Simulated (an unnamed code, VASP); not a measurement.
**Cross-check of TiRuC2 between VASP and the unnamed code**

Aim: how closely do two programs agree when they are given the same cell, functional and k mesh? The cell is invented: As first built, before any earlier steps moved the atoms: it takes the ZrTiC2 structure with some of its atoms replaced by other elements, volume scaled by an estimate. It may not be a known or stable phase. The cell comes out of the VASP series on this material, whose earlier steps may have relaxed, scaled or displaced it; both programs get it as it stands.

Program: the unnamed code. Level of theory: plane waves, with VASP 6.6.1 beside it; band structure at PBEsol with D4, single point at PBEsol with D4 and electric field gradients at PBEsol with D4. Results are calculated unless marked as measured.

### 1. Set-up

It takes space group R3m (No. 160, trigonal). Conventional cell: a = 3.072 Å, b = 3.072 Å, c = 14.100 Å, α = 90.00°, β = 90.00°, γ = 120.00°. Ru has 6 C at 2.11 to 2.12 Å nearest. Nearest to Ti lie 6 C at 2.13 to 2.14 Å. C has 3 Ru at 2.12 Å and 3 Ti at 2.13 Å nearest. Nearest to C lie 3 Ru at 2.11 Å and 3 Ti at 2.14 Å. As first built, before any earlier steps moved the atoms: sites of the ZrTiC2 structure (space group 166) filled with other elements, volume scaled by an estimate. Farther neighbours are not listed.

### 2. VASP: band structure, PBEsol with D4

Levels along a path test the potential and the projectors away from the mesh points.

Lines of VASP's logs that name or quote its potential files are left out.

The input, INCAR:

```
SYSTEM = TiRuC2
PREC = Accurate
ENCUT = 520
EDIFF = 1E-06
NELM = 100
ISMEAR = 0
SIGMA = 0.05
LREAL = .FALSE.
ALGO = Normal
GGA = PS
IVDW = 13
NBANDS = 31
LASPH = .TRUE.
LORBIT = 11
LWAVE = .FALSE.
LCHARG = .FALSE.
KPAR = 2
```

The input, POSCAR:

```
TiRuC2
1.0
    1.5361499698      0.8868965974      4.6999418066
   -1.5361499698      0.8868965974      4.6999418066
    0.0000000000     -1.7737931947      4.6999418066
Ru Ti C
1 1 2
Direct
    0.9997592224      0.9997592224      0.9997592224
    0.4999985729      0.4999985729      0.4999985729
    0.7492614186      0.7492614186      0.7492614186
    0.2514237731      0.2514237731      0.2514237731
```

The input, KPOINTS:

```
Automatic mesh
0
Gamma
7 7 7
0 0 0
```

The input, KPOINTS_OPT:

```
Line mode
16
Line-mode
Reciprocal
  0.00000000   0.00000000   0.00000000 GAMMA
  0.50000000   0.00000000   0.00000000 L

  0.50000000   0.00000000   0.00000000 L
  0.50000000   0.19040607  -0.19040607 B1

  0.80959393   0.50000000   0.19040607 B
  0.50000000   0.50000000   0.50000000 Z

  0.50000000   0.50000000   0.50000000 Z
  0.00000000   0.00000000   0.00000000 GAMMA

  0.00000000   0.00000000   0.00000000 GAMMA
  0.34520303   0.00000000  -0.34520303 X

  0.65479697   0.34520303   0.00000000 Q
  0.50000000   0.50000000   0.00000000 F

  0.50000000   0.50000000   0.00000000 F
  0.65479697   0.65479697   0.19040607 P1

  0.65479697   0.65479697   0.19040607 P1
  0.50000000   0.50000000   0.50000000 Z

  0.50000000   0.00000000   0.00000000 L
  0.80959393   0.34520303   0.34520303 P
```

The projector-augmented-wave data sets are Ru_pv, Ti_sv and C (PBE family, release 64).

On the command line:

```bash
$ mpirun -np 2 vasp_std
```

Numbers of over 12 decimals in the logs are rounded to 6 here.

Output:

```text
[banner, memory and clock lines left out]
running    2 mpi-ranks, on    1 nodes
 distrk:  each k-point on    1 cores,    2 groups
 distr:  one band on    1 cores,    1 groups

 POSCAR found type information on POSCAR RuTiC
 POSCAR found :  3 types and       4 ions
|                                                                             |
|               ----> ADVICE to this user running VASP <----                  |
|                                                                             |
|     You enforced a specific xc type in the INCAR file but a different       |
|     [... a line on the potential file left out ...]
|     I HOPE YOU KNOW WHAT YOU ARE DOING!                                     |
|                                                                             |

 LDA part: xc-table for (Slater+PW92), standard interpolation
 POSCAR, INCAR and KPOINTS ok, starting setup
 FFT: planning ... GRIDC
 FFT: planning ... GRID_SOFT
 FFT: planning ... GRID
 WAVECAR not read
 entering main loop
       N       E                     dE             d eps       ncg     rms          rms(c)
DAV:   1     0.358870256418E+03    0.35887E+03   -0.16938E+04  2728   0.128E+03
DAV:   2    -0.181849482243E+02   -0.37706E+03   -0.35572E+03  2819   0.394E+02
DAV:   3    -0.451240705887E+02   -0.26939E+02   -0.26228E+02  3888   0.997E+01
DAV:   4    -0.463074943791E+02   -0.11834E+01   -0.11758E+01  3705   0.165E+01
DAV:   5    -0.463359208525E+02   -0.28426E-01   -0.28419E-01  3094   0.224E+00    0.357E+01
DAV:   6    -0.407634001533E+02    0.55725E+01   -0.28727E+01  3287   0.498E+01    0.133E+01
DAV:   7    -0.385480415028E+02    0.22154E+01   -0.88590E+00  2977   0.269E+01    0.967E+00
DAV:   8    -0.382233635653E+02    0.32468E+00   -0.37391E+00  3117   0.129E+01    0.646E+00
DAV:   9    -0.380976723218E+02    0.12569E+00   -0.44582E-01  3159   0.572E+00    0.145E+00
DAV:  10    -0.380961166911E+02    0.15556E-02   -0.41414E-02  3196   0.138E+00    0.438E-01
DAV:  11    -0.380957506594E+02    0.36603E-03   -0.49316E-03  3081   0.635E-01    0.996E-02
DAV:  12    -0.380958096630E+02   -0.59004E-04   -0.33396E-04  3481   0.147E-01    0.371E-02
DAV:  13    -0.380958088714E+02    0.79160E-06   -0.49390E-05  3149   0.449E-02    0.105E-02
DAV:  14    -0.380958083861E+02    0.48526E-06   -0.36731E-06  3156   0.164E-02
   1 F= -.38893081E+02 E0= -.38891367E+02  d E =-.342830E-02
 Start KPOINTS_OPT (optional k-point list driver)
k-point batch [1-44\144]
       N       E                     dE             ncg
DAV:   1     0.468419216002E+04   -0.42509E+05     2736
DAV:   2    -0.115382680869E+05   -0.16222E+05     2833
DAV:   3    -0.126600638111E+05   -0.11218E+04     4096
DAV:   4    -0.127118179554E+05   -0.51754E+02     3453
DAV:   5    -0.127129856221E+05   -0.11677E+01     3371
DAV:   6    -0.127130106140E+05   -0.24992E-01     3126
DAV:   7    -0.127130113519E+05   -0.73788E-03     3243
DAV:   8    -0.127130113763E+05   -0.24447E-04     2413
DAV:   9    -0.127130113772E+05   -0.92849E-06     2091
[...]
k-point batch [133-144\144]
       N       E                     dE             ncg
DAV:   1     0.373600488621E+05   -0.16150E+05      744
DAV:   2     0.329313261223E+05   -0.44287E+04      786
DAV:   3     0.326313581262E+05   -0.29997E+03     1066
DAV:   4     0.326190448912E+05   -0.12313E+02     1051
DAV:   5     0.326188388746E+05   -0.20602E+00      786
DAV:   6     0.326188350372E+05   -0.38374E-02      926
DAV:   7     0.326188349238E+05   -0.11337E-03      816
DAV:   8     0.326188349204E+05   -0.34271E-05      788
DAV:   9     0.326188349202E+05   -0.12396E-06      527
```

Parts of OUTCAR (step 2):

```text
ion  position               nearest neighbor table
   1  1.000  1.000  1.000-   4 2.11   4 2.11   4 2.11   3 2.12   3 2.12   3 2.12   2 2.94   2 2.94
                             2 2.94   2 2.95   2 2.95   2 2.95
   2  0.500  0.500  0.500-   3 2.13   3 2.13   3 2.13   4 2.14   4 2.14   4 2.14   1 2.94   1 2.94
                             1 2.94   1 2.95   1 2.95   1 2.95
   3  0.749  0.749  0.749-   1 2.12   1 2.12   1 2.12   2 2.13   2 2.13   2 2.13
   4  0.251  0.251  0.251-   1 2.11   1 2.11   1 2.11   2 2.14   2 2.14   2 2.14

  LATTYP: Found a trigonal (rhomboedric) cell.
 ALAT       =     5.0235241902
 COS(alpha) =     0.8129833676

 Subroutine GETGRP returns: Found  6 space group operations
 (whereof  6 operations were pure point group operations)

The static configuration has the point symmetry C_3v.

 Found     44 irreducible k-points:

   k-points           NKPTS =     44   k-points in BZ     NKDIM =     44   number of bands    NBANDS=     31

   dimension x,y,z NGX =    40 NGY =   40 NGZ =   40
   dimension x,y,z NGXF=    80 NGYF=   80 NGZF=   80

   ENCUT  =  520.0 eV  38.22 Ry    6.18 a.u.   9.34  9.34  9.34*2*pi/ulx,y,z

   NELECT =      34.0000    total number of electrons

 k-points in reciprocal lattice and weights: Automatic mesh
   0.00000000  0.00000000  0.00000000       0.003
   0.14285714  0.00000000  0.00000000       0.017
   0.28571429  0.00000000 -0.00000000       0.017
   0.42857143 -0.00000000  0.00000000       0.017
   0.14285714  0.14285714  0.00000000       0.017
   0.28571429  0.14285714  0.00000000       0.035
   0.42857143  0.14285714  0.00000000       0.035
  -0.42857143  0.14285714  0.00000000       0.035
  -0.28571429  0.14285714  0.00000000       0.035
[...]
0.42857143  0.42857143  0.42857143       0.006
  -0.42857143  0.42857143  0.42857143       0.017

 average (electrostatic) potential at core
       1 -68.7077       2 -69.2846       3 -43.6860       4 -43.7055

 E-fermi :  11.4674

 k-point     1 :       0.0000    0.0000    0.0000
  band No.  band energies     occupation
    ...
     13       8.9135      2.00000
     14       8.9135      2.00000
     15      10.0871      2.00000
     16      11.3168      1.99998
     17      11.3168      1.99998
     18      11.8582      0.00000
     19      11.8582      0.00000
     20      12.4184      0.00000
     21      13.3007      0.00000
     22      13.3007      0.00000
    ...

 k-point     2 :       0.1429    0.0000    0.0000
  band No.  band energies     occupation
    ...
     13       8.1257      2.00000
     14       8.5434      2.00000
     15       9.2964      2.00000
     16      10.1287      2.00000
     17      11.1421      2.00000
     18      12.2052      0.00000
     19      12.5115      0.00000
     20      13.2376      0.00000
     21      13.6029      0.00000
     22      14.3672      0.00000
    ...

 k-point     3 :       0.2857    0.0000   -0.0000
  band No.  band energies     occupation
    ...
     13       6.4996      2.00000
     14       8.1224      2.00000
     15       8.1325      2.00000
     16      10.1923      2.00000
     17      11.0681      2.00000
     18      12.4389      0.00000
     19      13.0856      0.00000
     20      13.1930      0.00000
     21      14.5110      0.00000
     22      14.7328      0.00000
    ...

  DFT-D4 for vdW energy calculation

  Edisp (eV):   -0.79727

  Total      -0.00268    -0.00268     0.00060     0.00000     0.00000     0.00000
  in kB      -0.11163    -0.11163     0.02500     0.00000     0.00000     0.00000
  external pressure =       -0.07 kB  Pullay stress =        0.00 kB

  energy-cutoff  :      520.00
  volume of cell :       38.42
      direct lattice vectors                 reciprocal lattice vectors
     1.536149970  0.886896597  4.699941807     0.325489054  0.187921193  0.070922864
    -1.536149970  0.886896597  4.699941807    -0.325489054  0.187921193  0.070922864
     0.000000000 -1.773793195  4.699941807     0.000000000 -0.375842386  0.070922864

 POSITION                                       TOTAL-FORCE (eV/Angst)
 -----------------------------------------------------------------------------------
      0.00000      0.00000     14.09643         0.000000      0.000000      0.007681
      0.00000      0.00000      7.04989         0.000000      0.000000      0.005669
      0.00000      0.00000     10.56446         0.000000     -0.000000     -0.008712
      0.00000      0.00000      3.54503         0.000000     -0.000000     -0.004638
 -----------------------------------------------------------------------------------
    total drift:                               -0.000000      0.000000     -0.000170

  FREE ENERGIE OF THE ION-ELECTRON SYSTEM (eV)
  ---------------------------------------------------
  free  energy   TOTEN  =       -38.8930811163 eV

  energy  without entropy=      -38.8896528211  energy(sigma->0) =      -38.89136697

 total charge
# of ion       s       p       d       tot
------------------------------------------
    1        0.350   6.386   6.077  12.813
    2        2.192   6.249   2.047  10.487
    3        0.882   1.495   0.000   2.377
    4        0.882   1.496   0.000   2.378
--------------------------------------------------
tot          4.307  15.625   8.124  28.055

[... 3 further parts left out ...]
```

Within 0.02 Å the cell has space group R-3m; at a tight tolerance a small distortion makes it R3m. Spin-orbit coupling is off here; it would split degenerate levels. Dispersion corrections of this kind ignore metallic screening and tend to overbind metals.

### 3. The unnamed code: band structure, PBEsol with D4

The unnamed code runs on its default PAW (the set named soft_2) files.

The same cell, functional, mesh and smearing now go to the unnamed code, which takes its cutoff from its data sets.

The input, input.yaml:

```yaml
crystal:
  lattice:
    - [1.5361499698, 0.8868965974, 4.6999418066]
    - [-1.5361499698, 0.8868965974, 4.6999418066]
    - [0.0, -1.7737931947, 4.6999418066]
  atoms:
    - { symbol: Ru, position: [0.9997592224, 0.9997592224, 0.9997592224] }
    - { symbol: Ti, position: [0.4999985729, 0.4999985729, 0.4999985729] }
    - { symbol: C, position: [0.7492614186, 0.7492614186, 0.7492614186] }
    - { symbol: C, position: [0.2514237731, 0.2514237731, 0.2514237731] }
hamiltonian:
  xc: pbesol
  pseudopotentials: { kind: paw }
  dispersion: d4
kpoints:
  mp_grid: { grid: [7, 7, 7] }
  band_path:
    path:
      - [0.0, 0.0, 0.0]
      - [0.13333, 0.0, 0.0]
      - [0.3, 0.0, 0.0]
      - [0.46667, 0.0, 0.0]
      - [0.5, 0.03808, -0.03808]
      - [0.5, 0.10155, -0.10155]
      - [0.5, 0.16502, -0.16502]
      - [0.76831, 0.5, 0.23169]
      - [0.66512, 0.5, 0.33488]
      - [0.56192, 0.5, 0.43808]
      - [0.46667, 0.46667, 0.46667]
      - [0.3, 0.3, 0.3]
      - [0.13333, 0.13333, 0.13333]
      - [0.0, 0.0, 0.0]
      - [0.11507, 0.0, -0.11507]
      - [0.20712, 0.0, -0.20712]
      - [0.32219, 0.0, -0.32219]
      - [0.62384, 0.37616, 0.0]
      - [0.57224, 0.42776, 0.0]
      - [0.52064, 0.47936, 0.0]
      - [0.52064, 0.52064, 0.02539]
      - [0.57224, 0.57224, 0.08886]
      - [0.62384, 0.62384, 0.15232]
      - [0.64448, 0.64448, 0.21105]
      - [0.59288, 0.59288, 0.31424]
      - [0.54128, 0.54128, 0.41744]
      - [0.5, 0.0, 0.0]
      - [0.6032, 0.11507, 0.11507]
      - [0.7064, 0.23014, 0.23014]
      - [0.80959, 0.3452, 0.3452]
    npoints: 1
scf:
  occupations: { method: gaussian, width: 0.05 }
  n_extra_bands: 8
output:
  forces: true
  stress: true
  eigenvalues: true
```

On the command line:

```bash
$ dft run input.yaml --threads 2 --pin off --max-ram 4608MiB --backend cpu --events-out ev --progress --plain --runs-dir out
```

Output:

```text
basis.fft_grid_basis auto: the FFT boxes are laid along the combinations [[1, 0, -1], [0, 1, -1], [0, 0, 1]] of the cell's own vectors, 3.072, 3.072 and 5.024 Å long. The dense box has 24×24×36 points. Along the cell's own vectors, as sized, it would have 36×36×36, 2.25 times as many. Of the 6 symmetry operations that the crystal satisfies within crystal.symmetry.tolerance (time reversal apart; of a slab, those that  [...]
scf.n_extra_bands = 8 over 18 filled bands (N_el = 36.0): the run solves 26 bands
Engine: dft, aarch64-unknown-linux-gnu
Pseudopotentials: kind: paw
Pseudopotential: Ru, paw, valence charge 16, recommended cutoff 420 eV (normal), Ru.paw
Pseudopotential: Ti, paw, valence charge 12, recommended cutoff 420 eV (normal), Ti.paw
Pseudopotential: C, paw, valence charge 4, recommended cutoff 420 eV (normal), C.paw
Functional definition: PBEsol
  exchange = pbesol_x
  correlation = pbesol_c
Crystal: 4 atoms, lattice volume = 38.419 Å³
Basis set: ecut = 420 eV, 729 PW (Γ), FFT grids on a1−a3, a2−a3, a3, exchange–correlation on 48×48×72 points (8 copies of the dense FFT grid, shifted against one another)
Bands: 26, of which v1, the nominal top of the filled ones, is band 18 counted from 1 (17 counted from 0)
Symmetry: 6 space group operations
Space group: R3m (ITA 160), of the structure as read, at distance tolerance 3.4e-5 Å
k-points: 44 of 343 (time reversal used)
Non-local potential: Ru, projectors of the file, l = 0: 3, l = 1: 2, l = 2: 2, l = 3: 1
Non-local potential: Ti, projectors of the file, l = 0: 3, l = 1: 2, l = 2: 3, l = 3: 1
Non-local potential: C, projectors of the file, l = 0: 2, l = 1: 2, l = 2: 1
PAW form: soft (Blöchl's): semilocal exchange-correlation on the pseudo side does not see the compensation charge
PAW frozen core: Ru, regenerated for the run's functional, and the local potential with it (the file was generated under x = pbe(κ = 0.804, μ = 0.219515), c = pbe(β = 0.066725))
PAW frozen core: Ti, regenerated for the run's functional, and the local potential with it (the file was generated under x = pbe(κ = 0.804, μ = 0.219515), c = pbe(β = 0.066725))
PAW frozen core: C, regenerated for the run's functional, and the local potential with it (the file was generated under x = pbe(κ = 0.804, μ = 0.219515), c = pbe(β = 0.066725))
PAW one-centre angular grid: Ru, 590 points (default); XC on 64 Gauss nodes
PAW one-centre angular grid: Ti, 590 points (default); XC on 64 Gauss nodes
PAW one-centre angular grid: C, 110 points (default); XC on 64 Gauss nodes
Initial density: superposition of atomic densities (neutral atoms: chi_scale 0, normalization atom), corrected by the library's trained network
Initial wavefunctions: pseudopotential atomic-orbital guess
Functional: x = pbesol(κ = 0.804, μ = 0.123457), c = pbesol(β = 0.046)
SCF iter   1: F=—  HF=-8784.917951 eV  |F-HF|=—  |Δ(HF+E_count)|=         —  Δρ=1.96e-2  dr2=2.41e-1  ethr=1.77e-3  ⟨swp⟩=5.4  Hψ=4439  notcnv=0  defer=7
preconditioner: auto → Kerker (q_TF=auto, 2.699 Å⁻¹)  [metal: Δε(μ)=0.008 eV  Ē_g=8.796 eV  σ=0.050 eV  W_gap=0.09  n_scr=16 (ndim 8)  ℏωp=26.8 eV  f_vac=0.000  D(μ)=4.13/eV (n_scr^D=60)]
SCF iter   2: F=—  HF=-8784.897065 eV  |F-HF|=—  |Δ(HF+E_count)|=   2.09e-2  Δρ=1.05e-2  dr2=7.81e-2  ethr=6.68e-4  ⟨swp⟩=2.0  Hψ=1716  notcnv=0  defer=92
SCF iter   3: F=—  HF=-8784.886980 eV  |F-HF|=—  |Δ(HF+E_count)|=   1.01e-2  Δρ=1.06e-3  dr2=8.70e-4  ethr=2.17e-4  ⟨swp⟩=2.2  Hψ=1419  notcnv=0  defer=98
SCF iter   4: F=—  HF=-8784.886761 eV  |F-HF|=—  |Δ(HF+E_count)|=   2.19e-4  Δρ=3.07e-4  dr2=7.15e-5  ethr=2.42e-6  ⟨swp⟩=2.2  Hψ=1740  notcnv=0  defer=98
SCF iter   5: F=—  HF=-8784.886753 eV  |F-HF|=—  |Δ(HF+E_count)|=   7.65e-6  Δρ=8.59e-5  dr2=3.11e-6  ethr=1.99e-7  ⟨swp⟩=2.2  Hψ=1355  notcnv=0  defer=98
SCF iter   6: F=—  HF=-8784.886753 eV  |F-HF|=—  |Δ(HF+E_count)|=   6.60e-7  Δρ=2.26e-5  dr2=2.34e-7  ethr=8.65e-9  ⟨swp⟩=2.3  Hψ=1509  notcnv=0  defer=98
SCF iter   7: F=-8784.886753 eV  HF=-8784.886753 eV  |F-HF|=9.42e-9  |Δ(HF+E_count)|=   5.13e-8  Δρ=5.65e-6  dr2=1.58e-8  ethr=2.78e-10  ⟨swp⟩=8.2  Hψ=4502  notcnv=0
SCF 1 converged in 7 iterations: F = -8784.886753 eV  dr2 = 1.58e-8
  greatest PAW one-centre occupation: 0.999 electrons in one spin orbital (limit 2), on the Ti atom at site 1 (counted from 0), in its partial waves of l = 0
NSCF: frozen V_eff on 30 k-points
SCF converged after 7 iterations
Free energy (F): -8784.886753 eV
Harris-Foulkes:  -8784.886753 eV  (|F-HF|=9.42e-9)
Internal energy: -8784.883306 eV  (E = F + TS)
E sigma→0 (E₀):  -8784.885029 eV
Entropy (-TS):   -0.003447 eV (-0.862 meV/atom)
Fermi energy:    18.561409 eV
--- Per-component energies (eV) ---
  E_band       = -156.897799
  E_kinetic    = 967.466669
  E_local      = -2221.605602  (includes V_loc(G=0)·N_el)
  E_nonlocal   = 406.420428
  E_hartree    = 788.876119
  E_xc         = -384.495934
  E_vxc        = -482.806945  (∫ρ·V_xc dr)
  E_paw        = -4611.114926  (= ΣΔE_a)
  E_vpaw       = -404.125867  (= ΣTr[D̂ρ^β])
  E_aug_tail   = -0.000075  (compensation charges beyond the density's cutoff)
  E_ewald      = -3730.067295
  E_disp       = -0.797571  (pairwise vdW)
  E_core_change = 0.434881  (= ΣΔE_core)
  E_smearing   = -0.003447  (= −TS)
  E_closure    = -0.000000  (closes the sum)
  Σ components = -8784.886753   (vs F -8784.886753, Δ=0.00e0)
--- Forces (eV/Å), atoms counted from 1 ---
  atom   1  Ru    -0.00000000     0.00000000     0.00727463
  atom   2  Ti     0.00000000     0.00000000     0.00543870
  atom   3  C      0.00000000     0.00000000     0.00075978
  atom   4  C     -0.00000000    -0.00000000    -0.01347677
  max |Σ_I F_I| component: 3.66e-6 eV/Å
--- Stress (GPa, compression-positive) ---
       -0.255803       0.000000      -0.000000
        0.000000      -0.255803       0.000000
       -0.000000       0.000000      -0.225536
  P = ⅓ Tr σ = -0.2457 GPa (-2.457 kbar)
--- Band table (eV; the first three rows and the last of 44) ---
  k-point 0: bands = [... 14 lower, 16.0074, 17.1841, 18.4164, 18.4164, 18.9506, 18.9506, 19.5092, 20.4038, ... 4 higher]
  k-point 1: bands = [... 14 lower, 15.6373, 16.3896, 17.2248, 18.2389, 19.2990, 19.6075, 20.3373, 20.7048, ... 4 higher]
  k-point 2: bands = [... 14 lower, 15.2139, 15.2256, 17.2873, 18.1627, 19.5352, 20.1858, 20.2909, 21.6157, ... 4 higher]
  k-point 43: bands = [... 14 lower, 15.3858, 15.4187, 16.7552, 17.1703, 19.6128, 19.6685, 20.2045, 20.9944, ... 4 higher]
```

The job ended after 6.6 s (2 threads of Arm Neoverse N1, shared host; peak memory 0.37 GiB).

### 4. Comparison

Known differences besides the PAW data sets themselves: the data sets hold 36 valence electrons in the unnamed code (default PAW (the set named soft_2) files) and 34 in VASP; the cutoff is 420 eV in the unnamed code and 520 eV in VASP; the unnamed code makes its cores anew for this functional, VASP keeps those of its PBE data sets. Total energies have different zeros and are not compared.

The two programs side by side:

```csv
quantity,unnamed code,VASP,difference
pressure (GPa),-0.25,-0.01,-0.24
```

At this near-relaxed geometry the largest component of a force difference is 9 meV/Å. Levels from 3 eV below to 2 eV above the Fermi level differ by 4 meV r.m.s. and 12 meV at most; each VASP level is matched to the nearest of the unnamed code, which flatters the figure a little. The unnamed code's pressure holds a Pulay correction of 0.30 GPa; VASP's holds none.

(Part 1 of 2 ends here.)

[Lines on the potential files, build, host, timing and source positions are cut from VASP's logs without a mark.]

[Logs are printed without paths, hosts, clocks, repeated set-up lines and the standing remarks that a program may print on its own settings, such as how far it seeks lower states.]

[Hosts, paths, dates, database ids (printed as entryN), source tags and the programs' standing remarks are cut or masked in the printed files.]
